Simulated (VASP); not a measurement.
# TaO3 (Pm-3m) in VASP: a series of runs, part 2 of 2

VASP 6.6.1.

## (4) Single point, PBEsol, collinear spin, ferromagnetic start

This run uses another cell than the first one, of 15.10 Å³/atom.

File INCAR:

```
  ALGO = Normal
  EDIFF = 1E-7
  ENCUT = 520
  GGA = PS
  ISIF = 2
  ISMEAR = 0
  ISPIN = 2
  LASPH = T
  LCHARG = F
  LMAXMIX = 4
  LORBIT = 11
  LREAL = F
  LWAVE = F
  MAGMOM = 0 0.36 0.36 0.36
  NBANDS = 26
  NELM = 150
  PREC = Accurate
  SIGMA = 0.1
```

File KPOINTS:

```
k-points
0
Gamma
  10 10 10
```

File POSCAR:

```
TaO3
1.0
    3.9232452427      0.0000000000      0.0000000000
    0.0000000000      3.9232452427      0.0000000000
    0.0000000000      0.0000000000      3.9232452427
Ta O
1 3
Direct
    0.5000000000      0.5000000000      0.5000000000
    0.0000000000      0.5000000000      0.5000000000
    0.5000000000      0.5000000000      0.0000000000
    0.5000000000      0.0000000000      0.5000000000
```

Potentials or basis: VASP PAW PBE potentials, release 64 (Ta_pv, O).

Launch:

```
$ cat potpaw_PBE.64/Ta_pv/POTCAR potpaw_PBE.64/O/POTCAR > POTCAR
$ mpirun -np 1 vasp_std > vasp.out
```

OUTCAR:

```text
EDIFF = 1E-7
   ENCUT = 520
   GGA = PS
   ISIF = 2
   ISMEAR = 0
   ISPIN = 2
   LASPH = T
   LORBIT = 11
   LREAL = F
   NELM = 150
   PREC = Accurate

 ion  position               nearest neighbor table
   1  0.500  0.500  0.500-   2 1.96   3 1.96   4 1.96   3 1.96   4 1.96   2 1.96
   2  0.000  0.500  0.500-   1 1.96   1 1.96
   3  0.500  0.500  0.000-   1 1.96   1 1.96
   4  0.500  0.000  0.500-   1 1.96   1 1.96

  LATTYP: Found a simple cubic cell.
 ALAT       =     3.9232452427

  Lattice vectors:

 A1 = (   3.9232452427,   0.0000000000,   0.0000000000)
 A2 = (   0.0000000000,   3.9232452427,   0.0000000000)
 A3 = (   0.0000000000,   0.0000000000,   3.9232452427)

Analysis of symmetry for initial positions (statically):
=====================================================================
 Subroutine PRICEL returns:
 Original cell was already a primitive cell.

 Routine SETGRP: Setting up the symmetry group for a
 simple cubic supercell.

 Subroutine GETGRP returns: Found 48 space group operations
 (whereof 48 operations were pure point group operations)
 out of a pool of 48 trial point group operations.

The static configuration has the point symmetry O_h .

Analysis of symmetry for dynamics (positions and initial velocities):
=====================================================================
 Subroutine PRICEL returns:
 Original cell was already a primitive cell.

 Routine SETGRP: Setting up the symmetry group for a
 simple cubic supercell.

 Subroutine GETGRP returns: Found 48 space group operations
 (whereof 48 operations were pure point group operations)
 out of a pool of 48 trial point group operations.

The dynamic configuration has the point symmetry O_h .

Analysis of structural, dynamic, and magnetic symmetry:
[... 160 lines left out ...]
  free energy    TOTEN  =       -37.16340648 eV

  energy without entropy =      -37.15243041  energy(sigma->0) =      -37.15791845

 E-fermi :  -0.9189     XC(G=0):  -9.3964

 val. band max:       -0.9472667928   @ k =   0.3000   0.2000   0.2000
 cond. band min:      -0.9163735002   @ k =   0.4000   0.2000   0.2000
 fundamental gap:      0.0308932926
 Fermi energy:        -0.9188554154

 spin component 1

 k-point     1 :       0.0000    0.0000    0.0000
  band No.  band energies     occupation
      1     -34.3729      1.00000
      2     -34.3729      1.00000
      3     -34.3729      1.00000
      4     -18.3935      1.00000
      5     -17.6827      1.00000
      6     -17.6827      1.00000
[... 685 lines left out ...]
     25      14.1737      0.00000
     26      15.8252      0.00000

 [... further k-points ...]

 spin component 2

 k-point     1 :       0.0000    0.0000    0.0000
  band No.  band energies     occupation
      1     -34.4046      1.00000
      2     -34.4046      1.00000
      3     -34.4046      1.00000
      4     -18.1112      1.00000
      5     -17.3849      1.00000
      6     -17.3849      1.00000
[... 685 lines left out ...]
     25      14.2307      0.00000
     26      15.8642      0.00000

 [... further k-points ...]

------------------------ aborting loop because EDIFF is reached ----------------------------------------

  FORCE on cell =-STRESS in cart. coord.  units (eV):
  Direction    XX          YY          ZZ          XY          YZ          ZX
  --------------------------------------------------------------------------------------
  -------------------------------------------------------------------------------------
  Total        0.2060506      0.2060506      0.2060506      0.0000000     -0.0000000     -0.0000000
  in kB        5.4669876      5.4669876      5.4669876      0.0000000     -0.0000000     -0.0000000
  external PRESSURE =       5.4669876 kB  Pullay stress =       0.0000000 kB

 VOLUME and BASIS-vectors are now :
 -----------------------------------------------------------------------------
  energy-cutoff  :      520.00
  volume of cell :       60.39
      direct lattice vectors                 reciprocal lattice vectors
     3.923245243  0.000000000  0.000000000     0.254891025  0.000000000  0.000000000
     0.000000000  3.923245243  0.000000000     0.000000000  0.254891025  0.000000000
     0.000000000  0.000000000  3.923245243     0.000000000  0.000000000  0.254891025

 POSITION                                       TOTAL-FORCE (eV/Angst)
 -----------------------------------------------------------------------------------
      1.96162      1.96162      1.96162         0.000000      0.000000      0.000000
      0.00000      1.96162      1.96162         0.000000      0.000000      0.000000
      1.96162      1.96162      0.00000         0.000000      0.000000      0.000000
      1.96162      0.00000      1.96162         0.000000      0.000000      0.000000
 -----------------------------------------------------------------------------------
    total drift:                                0.000000      0.000000     -0.000000

  FREE ENERGIE OF THE ION-ELECTRON SYSTEM (eV)
  ---------------------------------------------------
  free  energy   TOTEN  =       -37.1634064820 eV

  energy  without entropy=      -37.1524304098  energy(sigma->0) =      -37.15791845

 total charge

# of ion       s       p       d       tot
------------------------------------------
    1        0.360   6.391   2.107   8.858
    2        1.575   3.424   0.000   5.000
    3        1.575   3.424   0.000   5.000
    4        1.575   3.424   0.000   5.000
--------------------------------------------------
tot          5.086  16.664   2.107  23.857

 magnetization (x)

# of ion       s       p       d       tot
------------------------------------------
    1       -0.003  -0.003  -0.050  -0.056
    2        0.002   0.169   0.000   0.172
    3        0.002   0.169   0.000   0.172
    4        0.002   0.169   0.000   0.172
--------------------------------------------------
tot          0.004   0.504  -0.050   0.459
```

OSZICAR:

```text
N       E                     dE             d eps       ncg     rms          rms(c)
DAV:   1     0.216969452738E+03    0.21697E+03   -0.15512E+04  5832   0.106E+03
DAV:   2    -0.298568581499E+02   -0.24683E+03   -0.23676E+03  7154   0.311E+02
DAV:   3    -0.425061173187E+02   -0.12649E+02   -0.12464E+02  6954   0.696E+01
[... 16 lines left out ...]
DAV:  20    -0.371634019081E+02   -0.11198E-04   -0.24749E-05  6016   0.277E-02    0.159E-02
DAV:  21    -0.371634052923E+02   -0.33841E-05   -0.13499E-05  6564   0.204E-02    0.125E-02
DAV:  22    -0.371634062972E+02   -0.10049E-05   -0.93398E-07  5932   0.633E-03    0.933E-03
DAV:  23    -0.371634064317E+02   -0.13449E-06   -0.18123E-08  4222   0.114E-03    0.878E-03
DAV:  24    -0.371634064820E+02   -0.50352E-07   -0.71292E-08  4146   0.187E-03
   1 F= -.37163406E+02 E0= -.37157918E+02  d E =-.109761E-01  mag=     0.5534
```

Run time: 7 min. Hardware: 1 thread of Intel Xeon 8259CL, shared host; peak memory 0.28 GiB.

Results:

```
Free energy                                           : -37.1634 eV
Pressure                                              : 0.5 GPa
Net moment                                            : 0.55 μB per cell
Site moments                                          : Ta -0.06; O +0.17 μB
Valence electrons inside the program's atomic spheres : Ta 8.86; O 5.00
```

Caveat: a moment this small can come from the mesh or the smearing; the PAW data sets were made with another functional, which shifts forces and pressure a little; spin-orbit coupling is left out, which moves the levels of the heavy elements.

## (5) Summary

| cell | gap on the mesh (eV) | pressure (GPa) | moment (μB) |
| --- | --- | --- | --- |
| a = 3.843 Å, 4 atoms | none | 14.8 | 0.44 |
| a = 3.884 Å, 4 atoms | none | 7.1 | 0.48 |
| a = 3.923 Å, 4 atoms | none | 0.5 | 0.55 |

Alike in all rows: task single point; level PBEsol; potentials or basis VASP PAW PBE potentials, release 64 (Ta_pv, O); spin collinear, ferromagnetic start; k mesh 10 × 10 × 10; cutoff (eV) 520; smearing gaussian 0.1 eV.

Caveats: a moment this small can come from the mesh or the smearing; the PAW data sets were made with another functional, which shifts forces and pressure a little; spin-orbit coupling is left out, which moves the levels of the heavy elements; the cell stands under pressure (at least some runs).

Total energies depend on the potentials used, so only differences within one code and one set of settings carry meaning.

The gap in the log of VASP goes by the Fermi energy; the results here count the filled bands.